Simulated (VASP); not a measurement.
# ScPd3 (Pm-3m) in VASP: a series of runs, part 2 of 2

VASP 6.6.1. Earlier steps stand in the parts before.

**3. Single point, PBEsol (volume scaled by 0.91)**

INCAR reads:

```
PREC = Accurate ; ENCUT = 520
EDIFF = 1E-6 ; ISMEAR = 0
SIGMA = 0.1 ; LREAL = False
LASPH = True ; NELM = 60
ALGO = Normal ; ISIF = 2
LWAVE = False ; LCHARG = False
GGA = PS ; NBANDS = 28
```

KPOINTS reads:

```
Automatic mesh
0
Gamma
  10 10 10
```

POSCAR reads:

```
ScPd3
1.0
    3.8207313182      0.0000000000      0.0000000000
    0.0000000000      3.8207313182      0.0000000000
    0.0000000000      0.0000000000      3.8207313182
Sc Pd
1 3
Direct
    0.0000000000      0.0000000000      0.0000000000
    0.0000000000      0.5000000000      0.5000000000
    0.5000000000      0.0000000000      0.5000000000
    0.5000000000      0.5000000000      0.0000000000
```

Potentials or basis: VASP PAW PBE potentials, release 64 (Sc_sv, Pd).

The run is started by

```
$ cat potpaw_PBE.64/Sc_sv/POTCAR potpaw_PBE.64/Pd/POTCAR > POTCAR
$ mpirun -np 1 vasp_std > vasp.out
```

OUTCAR:

```text
PREC = Accurate
   ENCUT = 520
   EDIFF = 1E-6
   ISMEAR = 0
   LREAL = False
   LASPH = True
   NELM = 60
   ISIF = 2
   GGA = PS

 ion  position               nearest neighbor table
   1  0.000  0.000  0.000-   2 2.70   3 2.70   4 2.70   2 2.70   3 2.70   2 2.70   4 2.70   2 2.70
                             3 2.70   4 2.70   3 2.70   4 2.70
   2  0.000  0.500  0.500-   1 2.70   3 2.70   4 2.70   1 2.70   4 2.70   1 2.70   3 2.70   1 2.70
                             3 2.70   4 2.70   4 2.70   3 2.70
   3  0.500  0.000  0.500-   1 2.70   2 2.70   4 2.70   1 2.70   4 2.70   2 2.70   4 2.70   4 2.70
                             1 2.70   2 2.70   1 2.70   2 2.70
   4  0.500  0.500  0.000-   1 2.70   2 2.70   3 2.70   2 2.70   3 2.70   1 2.70   3 2.70   3 2.70
                             1 2.70   2 2.70   2 2.70   1 2.70

  LATTYP: Found a simple cubic cell.
 ALAT       =     3.8207313182

  Lattice vectors:

 A1 = (   3.8207313182,   0.0000000000,   0.0000000000)
 A2 = (   0.0000000000,   3.8207313182,   0.0000000000)
 A3 = (   0.0000000000,   0.0000000000,   3.8207313182)

Analysis of symmetry for initial positions (statically):
=====================================================================
[... 172 lines left out ...]
  free energy    TOTEN  =       -27.60977966 eV

  energy without entropy =      -27.59483828  energy(sigma->0) =      -27.60230897

 E-fermi :  10.0994     XC(G=0): -13.4477

 val. band max:       10.0936850586   @ k =   0.3000   0.1000   0.0000
 cond. band min:      10.1021556521   @ k =   0.5000   0.4000   0.3000
 fundamental gap:      0.0084705935
 Fermi energy:        10.0993755734

 k-point     1 :       0.0000    0.0000    0.0000
  band No.  band energies     occupation
      1     -38.5649      2.00000
      2     -17.3413      2.00000
      3     -17.3413      2.00000
      4     -17.3413      2.00000
      5       2.6200      2.00000
      6       4.1878      2.00000
[... 733 lines left out ...]
     27      17.0710      0.00000
     28      17.1155      0.00000

 [... further k-points ...]
[... 5 lines left out ...]
  --------------------------------------------------------------------------------------
  -------------------------------------------------------------------------------------
  Total        7.0477283      7.0477283      7.0477283     -0.0000000     -0.0000000      0.0000000
  in kB      202.4511467    202.4511467    202.4511467     -0.0000000     -0.0000000      0.0000000
  external PRESSURE =     202.4511467 kB  Pullay stress =       0.0000000 kB

 VOLUME and BASIS-vectors are now :
 -----------------------------------------------------------------------------
  energy-cutoff  :      520.00
  volume of cell :       55.77
      direct lattice vectors                 reciprocal lattice vectors
     3.820731318  0.000000000  0.000000000     0.261729998  0.000000000  0.000000000
     0.000000000  3.820731318  0.000000000     0.000000000  0.261729998  0.000000000
     0.000000000  0.000000000  3.820731318     0.000000000  0.000000000  0.261729998

 POSITION                                       TOTAL-FORCE (eV/Angst)
 -----------------------------------------------------------------------------------
      0.00000      0.00000      0.00000         0.000000      0.000000      0.000000
      0.00000      1.91037      1.91037         0.000000      0.000000      0.000000
      1.91037      0.00000      1.91037         0.000000      0.000000      0.000000
      1.91037      1.91037      0.00000         0.000000      0.000000      0.000000
 -----------------------------------------------------------------------------------
    total drift:                                0.000000      0.000000      0.000000

  FREE ENERGIE OF THE ION-ELECTRON SYSTEM (eV)
  ---------------------------------------------------
  free  energy   TOTEN  =       -27.6097796606 eV

  energy  without entropy=      -27.5948382808  energy(sigma->0) =      -27.60230897
```

OSZICAR:

```text
N       E                     dE             d eps       ncg     rms          rms(c)
DAV:   1     0.377685760297E+03    0.37769E+03   -0.19134E+04  3152   0.155E+03
DAV:   2    -0.134261819896E+01   -0.37903E+03   -0.36746E+03  3184   0.436E+02
DAV:   3    -0.284082980262E+02   -0.27066E+02   -0.24644E+02  4328   0.111E+02
DAV:   4    -0.295887793785E+02   -0.11805E+01   -0.11656E+01  4732   0.256E+01
DAV:   5    -0.295946156149E+02   -0.58362E-02   -0.58356E-02  3740   0.159E+00    0.183E+01
DAV:   6    -0.279078557779E+02    0.16868E+01   -0.38793E+00  4452   0.179E+01    0.732E+00
DAV:   7    -0.277300717426E+02    0.17778E+00   -0.91711E-01  4392   0.120E+01    0.366E+00
DAV:   8    -0.276220235087E+02    0.10805E+00   -0.34445E-01  4676   0.547E+00    0.177E+00
DAV:   9    -0.276108774886E+02    0.11146E-01   -0.16049E-02  3896   0.102E+00    0.367E-01
DAV:  10    -0.276097823884E+02    0.10951E-02   -0.19349E-03  4536   0.530E-01    0.811E-02
DAV:  11    -0.276097787005E+02    0.36879E-05   -0.10087E-04  4812   0.103E-01    0.942E-03
DAV:  12    -0.276097796606E+02   -0.96005E-06   -0.23399E-06  3416   0.180E-02
   1 F= -.27609780E+02 E0= -.27602309E+02  d E =-.149414E-01
```

stdout:

```text
POSCAR found type information on POSCAR ScPd
 POSCAR found :  2 types and       4 ions
 scaLAPACK will be used
 -----------------------------------------------------------------------------
|                                                                             |
|                                                                             |
|     You enforced a specific xc type in the INCAR file but a different       |
|     I HOPE YOU KNOW WHAT YOU ARE DOING!                                     |
|                                                                             |
 -----------------------------------------------------------------------------

 LDA part: xc-table for (Slater+PW92), standard interpolation
 POSCAR, INCAR and KPOINTS ok, starting setup
 FFT: planning ... GRIDC
 FFT: planning ... GRID_SOFT
 FFT: planning ... GRID
 WAVECAR not read
 entering main loop
```

Run time: 54 s. Hardware: 1 thread of Intel Xeon Platinum 8259CL at 2.50GHz (Skylake/Cascade Lake), shared host; peak memory 0.21 GiB.

Results:

| Property | Result |
| --- | --- |
| Free energy | -27.6098 eV |
| Pressure | 20.2 GPa |

Levels at points of the mesh, in eV from the Fermi level:
| k point | band 17 | band 18 | band 19 | band 20 | band 21 | band 22 | band 23 | band 24 |
| --- | --- | --- | --- | --- | --- | --- | --- | --- |
| (0.00, 0.00, 0.00) | -0.33 | 0.18 | 0.18 | 0.18 | 3.37 | 3.37 | 3.50 | 3.50 |
| (0.50, 0.00, 0.00) | -1.95 | -1.87 | -1.81 | -0.91 | 0.18 | 1.85 | 1.85 | 2.60 |
| (0.50, 0.50, 0.00) | -2.27 | -2.27 | -1.74 | -1.59 | -1.00 | 2.40 | 2.40 | 2.45 |
| (0.50, 0.50, 0.50) | -0.23 | -0.23 | -0.23 | 0.59 | 1.13 | 1.13 | 1.13 | 2.86 |

Caveat: the cell differs from its parent crystal (volume scaled by 0.91); the PAW data sets were made with another functional, which shifts forces and pressure a little.

**4. Single point, PBEsol (volume scaled by 0.94)**

INCAR reads:

```
SYSTEM = ScPd3
  ALGO = Fast
  EDIFF = 1E-6
  ENCUT = 520
  GGA = PS
  ISIF = 2
  ISMEAR = 0
  LASPH = .True.
  LCHARG = .False.
  LREAL = .False.
  LWAVE = .False.
  NBANDS = 28
  NELM = 80
  PREC = Accurate
  SIGMA = 0.1
```

KPOINTS reads:

```
k-points
0
Gamma
  10 10 10
  0 0 0
```

POSCAR reads:

```
ScPd3
1.0
    3.8622642603      0.0000000000      0.0000000000
    0.0000000000      3.8622642603      0.0000000000
    0.0000000000      0.0000000000      3.8622642603
Sc Pd
1 3
Direct
    0.0000000000      0.0000000000      0.0000000000
    0.0000000000      0.5000000000      0.5000000000
    0.5000000000      0.0000000000      0.5000000000
    0.5000000000      0.5000000000      0.0000000000
```

The run is started by

```
$ cat potpaw_PBE.64/Sc_sv/POTCAR potpaw_PBE.64/Pd/POTCAR > POTCAR
$ mpirun -np 1 vasp_std > vasp.out
```

Run time: 76 s. Hardware: 1 thread of Intel Xeon Platinum 8259CL at 2.50GHz (Skylake/Cascade Lake), shared host; peak memory 0.22 GiB.

The run converged. Its results:

```yaml
Free_energy: -27.7969 eV
Pressure: 12.3 GPa
```

Levels at points of the mesh, in eV from the Fermi level:
```
           k point  band 16  band 17  band 18  band 19  band 20  band 21  band 22  band 23  band 24  band 25
(0.00, 0.00, 0.00)    -1.06    -0.33     0.16     0.16     0.16     3.26     3.26     3.43     3.43     3.43
(0.50, 0.00, 0.00)    -1.86    -1.86    -1.78    -1.73    -0.87     0.16     1.82     1.82     2.53     3.03
(0.50, 0.50, 0.00)    -2.32    -2.16    -2.16    -1.67    -1.52    -0.93     2.33     2.33     2.35     2.35
(0.50, 0.50, 0.50)    -2.13    -0.23    -0.23    -0.23     0.66     1.10     1.10     1.10     2.75     2.75
```

Caveat: the cell differs from its parent crystal (volume scaled by 0.94); the PAW data sets were made with another functional, which shifts forces and pressure a little.

**5. Single point, PBEsol (volume scaled by 0.97)**

INCAR reads:

```
ALGO = Normal ; EDIFF = 1E-6
ENCUT = 520 ; GGA = PS
ISIF = 2 ; ISMEAR = 0
LASPH = True ; LCHARG = False
LREAL = False ; LWAVE = False
NBANDS = 28 ; NELM = 60
PREC = Accurate ; SIGMA = 0.1
```

KPOINTS reads:

```
k-points
0
Gamma
  10 10 10
```

POSCAR reads:

```
ScPd3
1.0
    3.9029226614      0.0000000000      0.0000000000
    0.0000000000      3.9029226614      0.0000000000
    0.0000000000      0.0000000000      3.9029226614
Sc Pd
1 3
Direct
    0.0000000000      0.0000000000      0.0000000000
    0.0000000000      0.5000000000      0.5000000000
    0.5000000000      0.0000000000      0.5000000000
    0.5000000000      0.5000000000      0.0000000000
```

The run is started by

```
$ cat potpaw_PBE.64/Sc_sv/POTCAR potpaw_PBE.64/Pd/POTCAR > POTCAR
$ mpirun -np 1 vasp_std > vasp.out
```

It took 65 s on 1 thread of Intel Xeon Platinum 8259CL at 2.50GHz (Skylake/Cascade Lake), shared host; peak memory 0.22 GiB.

It converged, with:

| Property | Result |
| --- | --- |
| Free energy | -27.9006 eV |
| Pressure | 5.7 GPa |

Levels at points of the mesh, in eV from the Fermi level:
```csv
k point,band 17,band 18,band 19,band 20,band 21,band 22,band 23,band 24
"(0.00, 0.00, 0.00)",-0.33,0.14,0.14,0.14,3.15,3.15,3.36,3.36
"(0.50, 0.00, 0.00)",-1.79,-1.69,-1.65,-0.84,0.14,1.80,1.80,2.46
"(0.50, 0.50, 0.00)",-2.06,-2.06,-1.61,-1.45,-0.86,2.22,2.22,2.31
"(0.50, 0.50, 0.50)",-0.23,-0.23,-0.23,0.72,1.07,1.07,1.07,2.65
```

Caveat: the cell differs from its parent crystal (volume scaled by 0.97); the PAW data sets were made with another functional, which shifts forces and pressure a little.

**6. Single point, PBEsol**

This run uses another cell than the first one, of 15.32 Å³/atom, 1.136 times its volume.

INCAR reads:

```
  PREC = Accurate
  ENCUT = 520
  EDIFF = 1E-7
  ISMEAR = 0
  SIGMA = 0.1
  LREAL = F
  LASPH = T
  NELM = 100
  ALGO = Normal
  ISIF = 2
  LWAVE = F
  LCHARG = F
  GGA = PS
  NBANDS = 28
```

KPOINTS reads:

```
Automatic mesh
0
Gamma
  10 10 10
```

POSCAR reads:

```
ScPd3
1.0
    3.9427511537      0.0000000000      0.0000000000
    0.0000000000      3.9427511537      0.0000000000
    0.0000000000      0.0000000000      3.9427511537
Sc Pd
1 3
Direct
    0.0000000000      0.0000000000      0.0000000000
    0.0000000000      0.5000000000      0.5000000000
    0.5000000000      0.0000000000      0.5000000000
    0.5000000000      0.5000000000      0.0000000000
```

Potentials or basis: VASP PAW PBE potentials, release 64 (Sc_sv, Pd).

The run is started by

```
$ cat potpaw_PBE.64/Sc_sv/POTCAR potpaw_PBE.64/Pd/POTCAR > POTCAR
$ mpirun -np 1 vasp_std > vasp.out
```

OUTCAR:

```text
PREC = Accurate
   ENCUT = 520
   EDIFF = 1E-7
   ISMEAR = 0
   LREAL = F
   LASPH = T
   NELM = 100
   ISIF = 2
   GGA = PS

 ion  position               nearest neighbor table
   1  0.000  0.000  0.000-   2 2.79   3 2.79   4 2.79   2 2.79   3 2.79   2 2.79   4 2.79   2 2.79
                             3 2.79   4 2.79   3 2.79   4 2.79
   2  0.000  0.500  0.500-   1 2.79   3 2.79   4 2.79   1 2.79   4 2.79   1 2.79   3 2.79   1 2.79
                             3 2.79   4 2.79   4 2.79   3 2.79
   3  0.500  0.000  0.500-   1 2.79   2 2.79   4 2.79   1 2.79   4 2.79   2 2.79   4 2.79   4 2.79
                             1 2.79   2 2.79   1 2.79   2 2.79
   4  0.500  0.500  0.000-   1 2.79   2 2.79   3 2.79   2 2.79   3 2.79   1 2.79   3 2.79   3 2.79
                             1 2.79   2 2.79   2 2.79   1 2.79

  LATTYP: Found a simple cubic cell.
 ALAT       =     3.9427511537

  Lattice vectors:

 A1 = (   3.9427511537,   0.0000000000,   0.0000000000)
 A2 = (   0.0000000000,   3.9427511537,   0.0000000000)
 A3 = (   0.0000000000,   0.0000000000,   3.9427511537)

Analysis of symmetry for initial positions (statically):
=====================================================================
 Subroutine PRICEL returns:
 Original cell was already a primitive cell.

 Routine SETGRP: Setting up the symmetry group for a
 simple cubic supercell.

 Subroutine GETGRP returns: Found 48 space group operations
 (whereof 48 operations were pure point group operations)
 out of a pool of 48 trial point group operations.

The static configuration has the point symmetry O_h .

Analysis of symmetry for dynamics (positions and initial velocities):
=====================================================================
 Subroutine PRICEL returns:
 Original cell was already a primitive cell.

 Routine SETGRP: Setting up the symmetry group for a
 simple cubic supercell.

 Subroutine GETGRP returns: Found 48 space group operations
 (whereof 48 operations were pure point group operations)
[... 121 lines left out ...]
   ISMEAR =     0;   SIGMA  =   0.10  broadening in eV -4-tet -1-fermi 0-gaus
   EFERMI_NEDOS =   21; number of points for ismear=-14 and -15
   IALGO  =     38    algorithm
   IMIX   =      4    mixing-type and parameters
     AMIX     =   0.40;   BMIX     =  1.00
     AMIX_MAG =   1.60;   BMIX_MAG =  1.00
  volume/ion in A,a.u.               =      15.32       103.40
  Fermi-wavevector in a.u.,A,eV,Ry     =   1.431760  2.705633 27.891064  2.049935
  Thomas-Fermi vector in A             =   2.551461
   LORBIT       =      0    0 simple, 1 ext, 2 COOP (PROOUT), +10 PAW based schemes
   GGA     = PS    functional components
   LHFCALC =     F    Hartree Fock is set to
   AEXX    =    0.0000 exact exchange contribution
   IVDW    =     0    specifies the selected vdW correction
   LEPSILON=     F    determine dielectric tensor
   LRPA    =     F    only Hartree local field effects (RPA)
 non-spin polarized calculation
 Gauss-broadening in eV      SIGMA  =   0.10
  energy-cutoff  :      520.00
  volume of cell :       61.29
 maximum number of plane-waves:      1671
 NGX is ok and might be reduce to    30
   NGX = 15   NGY = 15   NGZ = 15

 number of electron      41.0000012 magnetization

 Free energy of the ion-electron system (eV)
  ---------------------------------------------------
  ext. energy  EPLUGINS =         0.00000000
  ---------------------------------------------------
  free energy    TOTEN  =       -27.93433760 eV

  energy without entropy =      -27.92139080  energy(sigma->0) =      -27.92786420

 E-fermi :   8.7018     XC(G=0): -12.8849

 val. band max:        8.6818092834   @ k =   0.2000   0.1000   0.0000
 cond. band min:       8.7020043541   @ k =   0.1000   0.1000   0.1000
 fundamental gap:      0.0201950707
 Fermi energy:         8.7018212697

 k-point     1 :       0.0000    0.0000    0.0000
  band No.  band energies     occupation
      1     -40.2426      2.00000
      2     -18.9749      2.00000
      3     -18.9749      2.00000
      4     -18.9749      2.00000
      5       1.7846      2.00000
      6       3.5503      2.00000
[... 733 lines left out ...]
     27      15.0599      0.00000
     28      15.1241      0.00000

 [... further k-points ...]
[... 5 lines left out ...]
  --------------------------------------------------------------------------------------
  -------------------------------------------------------------------------------------
  Total        0.0522995      0.0522995      0.0522995      0.0000000      0.0000000      0.0000000
  in kB        1.3671297      1.3671297      1.3671297      0.0000000      0.0000000      0.0000000
  external PRESSURE =       1.3671297 kB  Pullay stress =       0.0000000 kB

 VOLUME and BASIS-vectors are now :
 -----------------------------------------------------------------------------
  energy-cutoff  :      520.00
  volume of cell :       61.29
      direct lattice vectors                 reciprocal lattice vectors
     3.942751154  0.000000000  0.000000000     0.253630006  0.000000000  0.000000000
     0.000000000  3.942751154  0.000000000     0.000000000  0.253630006  0.000000000
     0.000000000  0.000000000  3.942751154     0.000000000  0.000000000  0.253630006

 POSITION                                       TOTAL-FORCE (eV/Angst)
 -----------------------------------------------------------------------------------
      0.00000      0.00000      0.00000         0.000000      0.000000      0.000000
      0.00000      1.97138      1.97138         0.000000      0.000000      0.000000
      1.97138      0.00000      1.97138         0.000000      0.000000      0.000000
      1.97138      1.97138      0.00000         0.000000      0.000000      0.000000
 -----------------------------------------------------------------------------------
    total drift:                                0.000000      0.000000     -0.000000

  FREE ENERGIE OF THE ION-ELECTRON SYSTEM (eV)
  ---------------------------------------------------
  free  energy   TOTEN  =       -27.9343376002 eV

  energy  without entropy=      -27.9213908012  energy(sigma->0) =      -27.92786420
```

It took 70 s on 1 thread of Intel Xeon Platinum 8259CL at 2.50GHz (Skylake/Cascade Lake), shared host; peak memory 0.23 GiB.

What came out:

| Quantity | Value |
| --- | --- |
| Free energy | -27.9343 eV |
| Pressure | 0.1 GPa |

Caveat: the PAW data sets were made with another functional, which shifts forces and pressure a little.

**7. Overview**

| cell | gap on the mesh (eV) | pressure (GPa) |
| --- | --- | --- |
| a = 3.778 Å, 4 atoms | none | 29.8 |
| a = 3.821 Å, 4 atoms | none | 20.2 |
| a = 3.862 Å, 4 atoms | none | 12.3 |
| a = 3.903 Å, 4 atoms | none | 5.7 |
| a = 3.943 Å, 4 atoms | none | 0.1 |

Alike in all rows: task single point; level PBEsol; potentials or basis VASP PAW PBE potentials, release 64 (Sc_sv, Pd); no spin polarisation; k mesh 10 × 10 × 10; cutoff (eV) 520; smearing gaussian 0.1 eV.

Caveats: the PAW data sets were made with another functional, which shifts forces and pressure a little.

Total energies depend on the potentials used, so only differences within one code and one set of settings carry meaning.
